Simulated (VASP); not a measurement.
# A VASP study of NbP (PBEsol): structure first, properties next, part 3 of 4

Wanted: the relaxed cell of NbP and its properties. The start is a computed cell from the Materials Project.

VASP 6.6.1; PBEsol; plane waves and PAW (Nb_sv, P).

So far. Step 4 (Density, ELF and potential (PBEsol)): In this run the pressure is -0.05 GPa, small enough to go on. Step 5 (Bands along the symmetry lines (PBEsol)): There is no gap at this level; the bands overlap by 0.08 eV.

## (6) Density of states (PBEsol)

Here the states are counted by energy and projected on the atoms. The mesh is finer than in the run before.

The input, INCAR:

```
SYSTEM = NbP
PREC = Accurate
ENCUT = 400
EDIFF = 1E-06
NELM = 100
ISMEAR = -5
SIGMA = 0.05
LREAL = .FALSE.
ALGO = Normal
GGA = PS
NBANDS = 32
LORBIT = 11
LWAVE = .FALSE.
LCHARG = .FALSE.
KPAR = 4
NEDOS = 2001
```

The input, POSCAR:

```
NbP
1.0
   -1.6590477026      1.6590477026      5.6421431488
    1.6590477026     -1.6590477026      5.6421431488
    1.6590477026      1.6590477026     -5.6421431488
Nb P
2 2
Direct
    0.7501942229      0.7501942229      0.0000000000
    0.5001942229      0.0001942229      0.5000000000
    0.3324343471      0.3324343471      0.0000000000
    0.0824343571      0.5824343571      0.5000000000
```

The input, KPOINTS:

```
Automatic mesh
0
Gamma
14 14 14
0 0 0
```

The projector-augmented-wave data sets are Nb_sv and P (PBE family, release 64).

Command:

```bash
$ mpirun -np 4 vasp_std
```

What it wrote:

```text
[... set-up lines as in an earlier step ...]
 entering main loop
       N       E                     dE             d eps       ncg     rms          rms(c)
DAV:   1     0.287733132987E+03    0.28773E+03   -0.16091E+04 15680   0.927E+02
DAV:   2    -0.171276284737E+02   -0.30486E+03   -0.29321E+03 18800   0.358E+02
DAV:   3    -0.391513760990E+02   -0.22024E+02   -0.21625E+02 28112   0.723E+01
DAV:   4    -0.401270278935E+02   -0.97565E+00   -0.96933E+00 22120   0.129E+01
DAV:   5    -0.401516978817E+02   -0.24670E-01   -0.24664E-01 25168   0.238E+00    0.139E+01
DAV:   6    -0.378637254164E+02    0.22880E+01   -0.46309E+00 23328   0.152E+01    0.489E+00
DAV:   7    -0.378492665673E+02    0.14459E-01   -0.48049E-01 20976   0.328E+00    0.311E+00
DAV:   8    -0.378379538082E+02    0.11313E-01   -0.80756E-02 26376   0.144E+00    0.736E-01
DAV:   9    -0.378364544382E+02    0.14994E-02   -0.93323E-03 21184   0.398E-01    0.327E-01
DAV:  10    -0.378365879433E+02   -0.13351E-03   -0.22252E-03 20824   0.386E-01    0.986E-02
DAV:  11    -0.378365128173E+02    0.75126E-04   -0.25214E-04 23240   0.133E-01    0.228E-02
DAV:  12    -0.378365121326E+02    0.68473E-06   -0.10573E-05 19904   0.214E-02    0.504E-03
DAV:  13    -0.378365128464E+02   -0.71384E-06   -0.93585E-07 13248   0.718E-03
   1 F= -.37836513E+02 E0= -.37836513E+02  d E =0.000000E+00
 -----------------------------------------------------------------------------
|                                                                             |
|           W    W    AA    RRRRR   N    N  II  N    N   GGGG   !!!           |
|           W    W   A  A   R    R  NN   N  II  NN   N  G    G  !!!           |
|           W    W  A    A  R    R  N N  N  II  N N  N  G       !!!           |
|           W WW W  AAAAAA  RRRRR   N  N N  II  N  N N  G  GGG   !            |
|           WW  WW  A    A  R   R   N   NN  II  N   NN  G    G                |
|           W    W  A    A  R    R  N    N  II  N    N   GGGG   !!!           |
|                                                                             |
|     Tetrahedron method does not include variations of the Fermi             |
|     occupations, so forces and stress will be inaccurate. We suggest        |
|     using a different smearing scheme ISMEAR = 1 or 2 for metals in         |
|     relaxations.                                                            |
|                                                                             |
 -----------------------------------------------------------------------------
```

Elapsed: 97 s, on 4 MPI ranks of AMD EPYC 9R45, shared host; peak memory 1.6 GiB; 6.4 min of CPU time.

Parts of OUTCAR (step 6):

```text
   k-points           NKPTS =    244   k-points in BZ     NKDIM =    244   number of bands    NBANDS=     32

   NELECT =      36.0000    total number of electrons

 E-fermi :  10.9705

 k-point     1 :       0.0000    0.0000    0.0000
  band No.  band energies     occupation
    ...
     14       8.6637      2.00000
     15       8.7043      2.00000
     16       9.1788      2.00000
     17       9.5775      2.00000
     18       9.5775      2.00000
     19      11.7737      0.00000
     20      12.6124      0.00000
     21      13.7494      0.00000
     22      14.2186      0.00000
     23      14.2186      0.00000
    ...

  Total        0.0058495      0.0058495     -0.1330159      0.0000000      0.0000000      0.0000000
  in kB        0.1508726      0.1508726     -3.4307752      0.0000000      0.0000000      0.0000000
  external PRESSURE =      -1.0430100 kB  Pullay stress =       0.0000000 kB

 POSITION                                       TOTAL-FORCE (eV/Angst)
 -----------------------------------------------------------------------------------
      0.00000      0.00000      8.46541        -0.000000     -0.000000     -0.002249
      0.00000      1.65905      0.00219         0.000000      0.000000     -0.002249
      0.00000      0.00000      3.75128         0.000000      0.000000      0.002249
      1.65905     -0.00000      0.93021        -0.000000     -0.000000      0.002249
 -----------------------------------------------------------------------------------
    total drift:                                0.000000      0.000000     -0.000242

  FREE ENERGIE OF THE ION-ELECTRON SYSTEM (eV)
  ---------------------------------------------------
  free  energy   TOTEN  =       -37.8365128464 eV

  energy  without entropy=      -37.8365128464  energy(sigma->0) =      -37.83651285

[... 7 parts as in an earlier step ...]

[... 9 further parts left out ...]
```

With tetrahedra the forces and stress of a metal are not exact derivatives of the energy.

Numbers from this step:

| Quantity | Value |
| --- | --- |
| irreducible k-points | 244 |
| free energy (TOTEN) | -37.84 eV |
| Fermi energy | 10.97 eV |
| pressure | -0.1043 GPa |
| DOS at the Fermi level | 0.05176 states/eV/cell |

The density of states has structure finer than the step of the table below, so its rows give means over 1 eV, whole bins alone (the curve runs from -12.0 to 4.14 eV). Peaks (eV: height): total -10.3: 6.09, -2.9: 5.65, -2.4: 5.35, -0.7: 4.52; Nb d -1.0: 1.87, -0.7: 2.25, 1.4: 1.75, 3.0: 2.76; P p -5.4: 0.976, -3.8: 0.826, -2.9: 1.44, -2.4: 1.28; Nb p -10.6: 0.121, -3.8: 0.0972, -2.9: 0.160, -0.7: 0.102; Nb s -6.0: 0.108, -5.4: 0.156, -4.1: 0.0684, -1.0: 0.0592.

States under -12.0 eV and over 4.1 eV are left out. The density of states by energy, zero at the Fermi level; means over each step; values in states/eV/cell:

| energy (eV) | total | Nb d | P p | Nb p | Nb s | P s |
| --- | --- | --- | --- | --- | --- | --- |
| -11 | 1.67 | 0.0578 | 0.0107 | 0.0534 | 0.0376 | 0.785 |
| -10 | 1.75 | 0.131 | 0.00463 | 0.0383 | 0.00957 | 0.885 |
| -9 | 0 | 0 | 0 | 0 | 0 | 0 |
| -8 | 0 | 0 | 0 | 0 | 0 | 0 |
| -7 | 2.9e-5 | 0 | 6.3e-6 | 7.0e-7 | 2.8e-6 | 0 |
| -6 | 1.52 | 0.219 | 0.340 | 0.0277 | 0.0830 | 0.0178 |
| -5 | 2.17 | 0.395 | 0.497 | 0.0501 | 0.0712 | 0.0287 |
| -4 | 2.66 | 0.578 | 0.634 | 0.0764 | 0.0471 | 0.0357 |
| -3 | 3.58 | 1.00 | 0.874 | 0.0893 | 0.0290 | 0.0160 |
| -2 | 2.29 | 0.837 | 0.449 | 0.0412 | 0.00887 | 0.00511 |
| -1 | 3.25 | 1.57 | 0.206 | 0.0684 | 0.0253 | 0.00615 |
| 0 | 1.08 | 0.605 | 0.0663 | 0.0158 | 0.00427 | 0.00273 |
| 1 | 1.91 | 1.24 | 0.0993 | 0.0127 | 0.00494 | 0.00735 |
| 2 | 2.39 | 1.54 | 0.149 | 0.0194 | 0.0155 | 0.0309 |
| 3 | 3.72 | 2.33 | 0.274 | 0.0357 | 0.0499 | 0.0884 |

The finer mesh and the other smearing move the Fermi level by -0.01 eV from the 9×9×9 run, a small shift, which tests the Fermi level alone. Of the states within 0.3 eV of the Fermi level, the largest shares in the PAW spheres are Nb d 60 % and P p 6 %. The rest lies in smaller channels or between the spheres.

## (7) Volume scan with PBEsol, volume scale 0.94

An equation of state needs energies on both sides of the minimum, all on one mesh and cutoff.

The input, INCAR:

```
SYSTEM = NbP
PREC = Accurate
ENCUT = 400
EDIFF = 1E-06
NELM = 100
ISMEAR = 0
SIGMA = 0.05
LREAL = .FALSE.
ALGO = Normal
GGA = PS
NBANDS = 24
LORBIT = 11
LWAVE = .FALSE.
LCHARG = .FALSE.
KPAR = 4
ISIF = 2
```

The input, POSCAR:

```
NbP
1.0
   -1.6251800832      1.6251800832      5.5269650519
    1.6251800832     -1.6251800832      5.5269650519
    1.6251800832      1.6251800832     -5.5269650519
Nb P
2 2
Direct
    0.7501942229      0.7501942229      0.0000000000
    0.5001942229      0.0001942229      0.5000000000
    0.3324343471      0.3324343471      0.0000000000
    0.0824343571      0.5824343571      0.5000000000
```

The input, KPOINTS:

```
Automatic mesh
0
Gamma
9 9 9
0 0 0
```

Command:

```bash
$ mpirun -np 4 vasp_std
```

What it wrote:

```text
[... set-up lines as in an earlier step ...]
 entering main loop
       N       E                     dE             d eps       ncg     rms          rms(c)
DAV:   1     0.296065999541E+03    0.29607E+03   -0.17229E+04  3600   0.125E+03
DAV:   2    -0.146292898149E+02   -0.31070E+03   -0.30338E+03  4344   0.468E+02
DAV:   3    -0.386218677284E+02   -0.23993E+02   -0.23705E+02  6792   0.952E+01
DAV:   4    -0.397274093163E+02   -0.11055E+01   -0.11029E+01  5080   0.181E+01
DAV:   5    -0.397687687437E+02   -0.41359E-01   -0.41350E-01  6200   0.377E+00    0.153E+01
DAV:   6    -0.376686685511E+02    0.21001E+01   -0.86943E+00  5400   0.197E+01    0.578E+00
DAV:   7    -0.376640771911E+02    0.45914E-02   -0.60063E-01  6064   0.400E+00    0.325E+00
DAV:   8    -0.376562991639E+02    0.77780E-02   -0.55922E-02  4992   0.161E+00    0.418E-01
DAV:   9    -0.376563781607E+02   -0.78997E-04   -0.83109E-03  6416   0.581E-01    0.287E-01
DAV:  10    -0.376565287513E+02   -0.15059E-03   -0.13880E-03  4688   0.372E-01    0.619E-02
DAV:  11    -0.376565030989E+02    0.25652E-04   -0.11664E-04  5424   0.771E-02    0.216E-02
DAV:  12    -0.376565014899E+02    0.16089E-05   -0.63249E-06  4920   0.236E-02    0.577E-03
DAV:  13    -0.376565011445E+02    0.34546E-06   -0.40476E-07  3568   0.586E-03
   1 F= -.37656501E+02 E0= -.37655975E+02  d E =-.105233E-02
```

Elapsed: 26 s, on 4 MPI ranks; peak memory 0.97 GiB; 1.7 min of CPU time.

OUTCAR, selected parts (step 7):

```text
   ENCUT  =  400.0 eV  29.40 Ry    5.42 a.u.   9.76  9.76  9.76*2*pi/ulx,y,z

   NELECT =      36.0000    total number of electrons

 E-fermi :  11.8248

 k-point     1 :       0.0000    0.0000    0.0000
  band No.  band energies     occupation
    ...
     14       9.4551      2.00000
     15       9.4551      2.00000
     16       9.8869      2.00000
     17      10.4223      2.00000
     18      10.4223      2.00000
     19      12.6926      0.00000
     20      13.6262      0.00000
     21      14.8210      0.00000
     22      15.3641      0.00000
     23      15.3641      0.00000
    ...

  Total        5.5429477      5.5429477      4.7632601      0.0000000      0.0000000      0.0000000
  in kB      152.0903541    152.0903541    130.6968704      0.0000000      0.0000000      0.0000000
  external PRESSURE =     144.9591929 kB  Pullay stress =       0.0000000 kB

 POSITION                                       TOTAL-FORCE (eV/Angst)
 -----------------------------------------------------------------------------------
      0.00000      0.00000      8.29259         0.000000     -0.000000      0.031011
      0.00000      1.62518      0.00215        -0.000000      0.000000      0.031011
      0.00000      0.00000      3.67471        -0.000000      0.000000     -0.031011
      1.62518      0.00000      0.91122         0.000000     -0.000000     -0.031011
 -----------------------------------------------------------------------------------
    total drift:                                0.000001      0.000001      0.000068

  FREE ENERGIE OF THE ION-ELECTRON SYSTEM (eV)
  ---------------------------------------------------
  free  energy   TOTEN  =       -37.6565011445 eV

  energy  without entropy=      -37.6554488120  energy(sigma->0) =      -37.65597498

[... 4 parts as in an earlier step ...]

[... 12 further parts left out ...]
```

The gap is read on the k-mesh alone, so it is an upper bound where the band edges lie off the mesh. The gap is under twice the smearing width, so the edge states are partly filled and the run can't tell a small gap from a semimetal. The scan keeps the cell's shape and the fractional positions fixed.

This step gave:

| Quantity | Value |
| --- | --- |
| bands | 24 |
| irreducible k-points | 75 |
| free energy (TOTEN) | -37.66 eV |
| energy at zero smearing | -37.66 eV |
| Fermi energy | 11.82 eV |
| pressure | 14.50 GPa |
| metallic | no |
| valence top at k | -0.3333, 0.4444, 0.3333 |
| conduction bottom at k | 0.4444, 0, 0 |
| least direct gap at k | 0.4444, 0, 0 |
| gap on the k-mesh | 0.02580 eV |
| least direct gap on the k-mesh | 0.1020 eV |

The pressure here is 14.50 GPa.

## (8) Volume scan with PBEsol, volume scale 0.96

INCAR is that of step 7.

The input, POSCAR:

```
NbP
1.0
   -1.6366253904      1.6366253904      5.5658886235
    1.6366253904     -1.6366253904      5.5658886235
    1.6366253904      1.6366253904     -5.5658886235
Nb P
2 2
Direct
    0.7501942229      0.7501942229      0.0000000000
    0.5001942229      0.0001942229      0.5000000000
    0.3324343471      0.3324343471      0.0000000000
    0.0824343571      0.5824343571      0.5000000000
```

KPOINTS is that of step 7.

Command:

```bash
$ mpirun -np 4 vasp_std
```

What it wrote:

```text
[... set-up lines as in an earlier step ...]
 entering main loop
       N       E                     dE             d eps       ncg     rms          rms(c)
DAV:   1     0.292831286190E+03    0.29283E+03   -0.17118E+04  3616   0.124E+03
DAV:   2    -0.141156956766E+02   -0.30695E+03   -0.30024E+03  4280   0.465E+02
DAV:   3    -0.388121879967E+02   -0.24696E+02   -0.24385E+02  6856   0.957E+01
DAV:   4    -0.398765667590E+02   -0.10644E+01   -0.10615E+01  5072   0.177E+01
DAV:   5    -0.399322499765E+02   -0.55683E-01   -0.55672E-01  6256   0.425E+00    0.148E+01
DAV:   6    -0.377652496094E+02    0.21670E+01   -0.91132E+00  5400   0.199E+01    0.551E+00
DAV:   7    -0.377605067654E+02    0.47428E-02   -0.61190E-01  6056   0.405E+00    0.317E+00
DAV:   8    -0.377516632772E+02    0.88435E-02   -0.59411E-02  5064   0.163E+00    0.425E-01
DAV:   9    -0.377517602784E+02   -0.97001E-04   -0.82555E-03  6392   0.568E-01    0.290E-01
DAV:  10    -0.377519139338E+02   -0.15366E-03   -0.14245E-03  4736   0.376E-01    0.605E-02
DAV:  11    -0.377518878197E+02    0.26114E-04   -0.11362E-04  5088   0.786E-02    0.211E-02
DAV:  12    -0.377518861870E+02    0.16327E-05   -0.68529E-06  5064   0.250E-02    0.524E-03
DAV:  13    -0.377518857862E+02    0.40085E-06   -0.35937E-07  3568   0.565E-03
   1 F= -.37751886E+02 E0= -.37751386E+02  d E =-.999827E-03
```

Wall time 26 s (4 MPI ranks); peak memory 0.97 GiB.

From OUTCAR (step 8):

```text
   ENCUT  =  400.0 eV  29.40 Ry    5.42 a.u.   9.83  9.83  9.83*2*pi/ulx,y,z

   NELECT =      36.0000    total number of electrons

 E-fermi :  11.5334

 k-point     1 :       0.0000    0.0000    0.0000
  band No.  band energies     occupation
    ...
     14       9.1814      2.00000
     15       9.1814      2.00000
     16       9.6429      2.00000
     17      10.1299      2.00000
     18      10.1299      2.00000
     19      12.3755      0.00000
     20      13.2757      0.00000
     21      14.4520      0.00000
     22      14.9681      0.00000
     23      14.9681      0.00000
    ...

  Total        3.5682453      3.5682453      3.0609392      0.0000000      0.0000000      0.0000000
  in kB       95.8676783     95.8676783     82.2379386      0.0000000      0.0000000      0.0000000
  external PRESSURE =      91.3244317 kB  Pullay stress =       0.0000000 kB

 POSITION                                       TOTAL-FORCE (eV/Angst)
 -----------------------------------------------------------------------------------
      0.00000      0.00000      8.35099         0.000000     -0.000000      0.017949
      0.00000      1.63663      0.00216        -0.000000      0.000000      0.017949
      0.00000      0.00000      3.70059         0.000000     -0.000000     -0.017949
      1.63663      0.00000      0.91764        -0.000000      0.000000     -0.017949
 -----------------------------------------------------------------------------------
    total drift:                                0.000001      0.000001     -0.000471

  FREE ENERGIE OF THE ION-ELECTRON SYSTEM (eV)
  ---------------------------------------------------
  free  energy   TOTEN  =       -37.7518857862 eV

  energy  without entropy=      -37.7508859589  energy(sigma->0) =      -37.75138587

[... 4 parts as in an earlier step ...]

[... 12 further parts left out ...]
```

This step gave:

```
free energy (TOTEN)            : -37.75 eV
energy at zero smearing        : -37.75 eV
Fermi energy                   : 11.53 eV
pressure                       : 9.132 GPa
gap on the k-mesh              : 0.02350 eV
least direct gap on the k-mesh : 0.1212 eV
```

The pressure falls from 14.50 to 9.13 GPa.

The run ends at a pressure of 9.13 GPa, with forces up to 0.018 eV/Å.

## (9) Volume scan with PBEsol, volume scale 0.98

INCAR is that of step 8.

The input, POSCAR:

```
NbP
1.0
   -1.6479128188      1.6479128188      5.6042752753
    1.6479128188     -1.6479128188      5.6042752753
    1.6479128188      1.6479128188     -5.6042752753
Nb P
2 2
Direct
    0.7501942229      0.7501942229      0.0000000000
    0.5001942229      0.0001942229      0.5000000000
    0.3324343471      0.3324343471      0.0000000000
    0.0824343571      0.5824343571      0.5000000000
```

KPOINTS is that of step 8.

Command:

```bash
$ mpirun -np 4 vasp_std
```

What it wrote:

```text
[... set-up lines as in an earlier step ...]
 entering main loop
       N       E                     dE             d eps       ncg     rms          rms(c)
DAV:   1     0.290216145814E+03    0.29022E+03   -0.17071E+04  3632   0.124E+03
DAV:   2    -0.154122764900E+02   -0.30563E+03   -0.29891E+03  4424   0.463E+02
DAV:   3    -0.389478004234E+02   -0.23536E+02   -0.23162E+02  6776   0.935E+01
DAV:   4    -0.400096644825E+02   -0.10619E+01   -0.10593E+01  5096   0.177E+01
[...]
DAV:  11    -0.378075641568E+02    0.27577E-04   -0.11782E-04  5128   0.796E-02    0.211E-02
DAV:  12    -0.378075624814E+02    0.16754E-05   -0.73064E-06  5008   0.260E-02    0.523E-03
DAV:  13    -0.378075621491E+02    0.33230E-06   -0.31910E-07  3576   0.493E-03
   1 F= -.37807562E+02 E0= -.37807062E+02  d E =-.100031E-02
```

Run time: 26 s. Hardware: 4 MPI ranks; peak memory 0.97 GiB; 100 s of CPU time.

From OUTCAR (step 9):

```text
  Total        1.7175883      1.7175883      1.4659875      0.0000000      0.0000000      0.0000000
  in kB       45.2045074     45.2045074     38.5827288      0.0000000      0.0000000      0.0000000
  external PRESSURE =      42.9972479 kB  Pullay stress =       0.0000000 kB

 POSITION                                       TOTAL-FORCE (eV/Angst)
 -----------------------------------------------------------------------------------
      0.00000      0.00000      8.40859         0.000000      0.000000      0.005821
      0.00000      1.64791      0.00218        -0.000000     -0.000000      0.005821
      0.00000      0.00000      3.72611        -0.000000      0.000000     -0.005821
      1.64791      0.00000      0.92397         0.000000     -0.000000     -0.005821
 -----------------------------------------------------------------------------------
    total drift:                                0.000000      0.000000     -0.000161

  FREE ENERGIE OF THE ION-ELECTRON SYSTEM (eV)
  ---------------------------------------------------
  free  energy   TOTEN  =       -37.8075621491 eV

  energy  without entropy=      -37.8065618420  energy(sigma->0) =      -37.80706200

[... 1 part as in an earlier step ...]

[... 2 further parts left out ...]
[key lines of the parts left out:]
E-fermi :  11.2516
```

The pressure falls from 9.13 to 4.30 GPa.

The run ends at a pressure of 4.30 GPa, with forces up to 0.0058 eV/Å.

## (10) Volume scan with PBEsol, volume scale 1

INCAR is that of step 9.

The input, POSCAR:

```
NbP
1.0
   -1.6590477026      1.6590477026      5.6421431488
    1.6590477026     -1.6590477026      5.6421431488
    1.6590477026      1.6590477026     -5.6421431488
Nb P
2 2
Direct
    0.7501942229      0.7501942229      0.0000000000
    0.5001942229      0.0001942229      0.5000000000
    0.3324343471      0.3324343471      0.0000000000
    0.0824343571      0.5824343571      0.5000000000
```

KPOINTS is that of step 9.

Command:

```bash
$ mpirun -np 4 vasp_std
```

What it wrote:

```text
[... set-up lines as in an earlier step ...]
 entering main loop
       N       E                     dE             d eps       ncg     rms          rms(c)
[... 13 cycles as in an earlier step ...]
   1 F= -.37827474E+02 E0= -.37826957E+02  d E =-.103515E-02
```

The job ended after 26 s (4 MPI ranks; peak memory 0.98 GiB).

Parts of OUTCAR (step 10):

```text
[... 6 parts as in an earlier step ...]

[... 1 further part left out ...]
[key lines of the parts left out:]
E-fermi :  10.9784
```

The pressure falls from 4.30 to -0.05 GPa, so it vanishes between these two volumes.

(Continued in part 4 of 4.)

[Lines on the potential files, build, host, timing and source positions are cut from VASP's logs without a mark.]

[Logs are printed without paths, hosts, clocks, repeated set-up lines and the standing remarks that a program may print on its own settings, such as how far it seeks lower states.]

[Hosts, paths, dates, database ids (printed as entryN), source tags and the programs' standing remarks are cut or masked in the printed files.]

[A measured line is paired with the nearest computed mode of its activity, which favours agreement.]

[In band tables of VASP the shares of atoms and orbitals are scaled to a sum of 1 inside the atoms' spheres.]
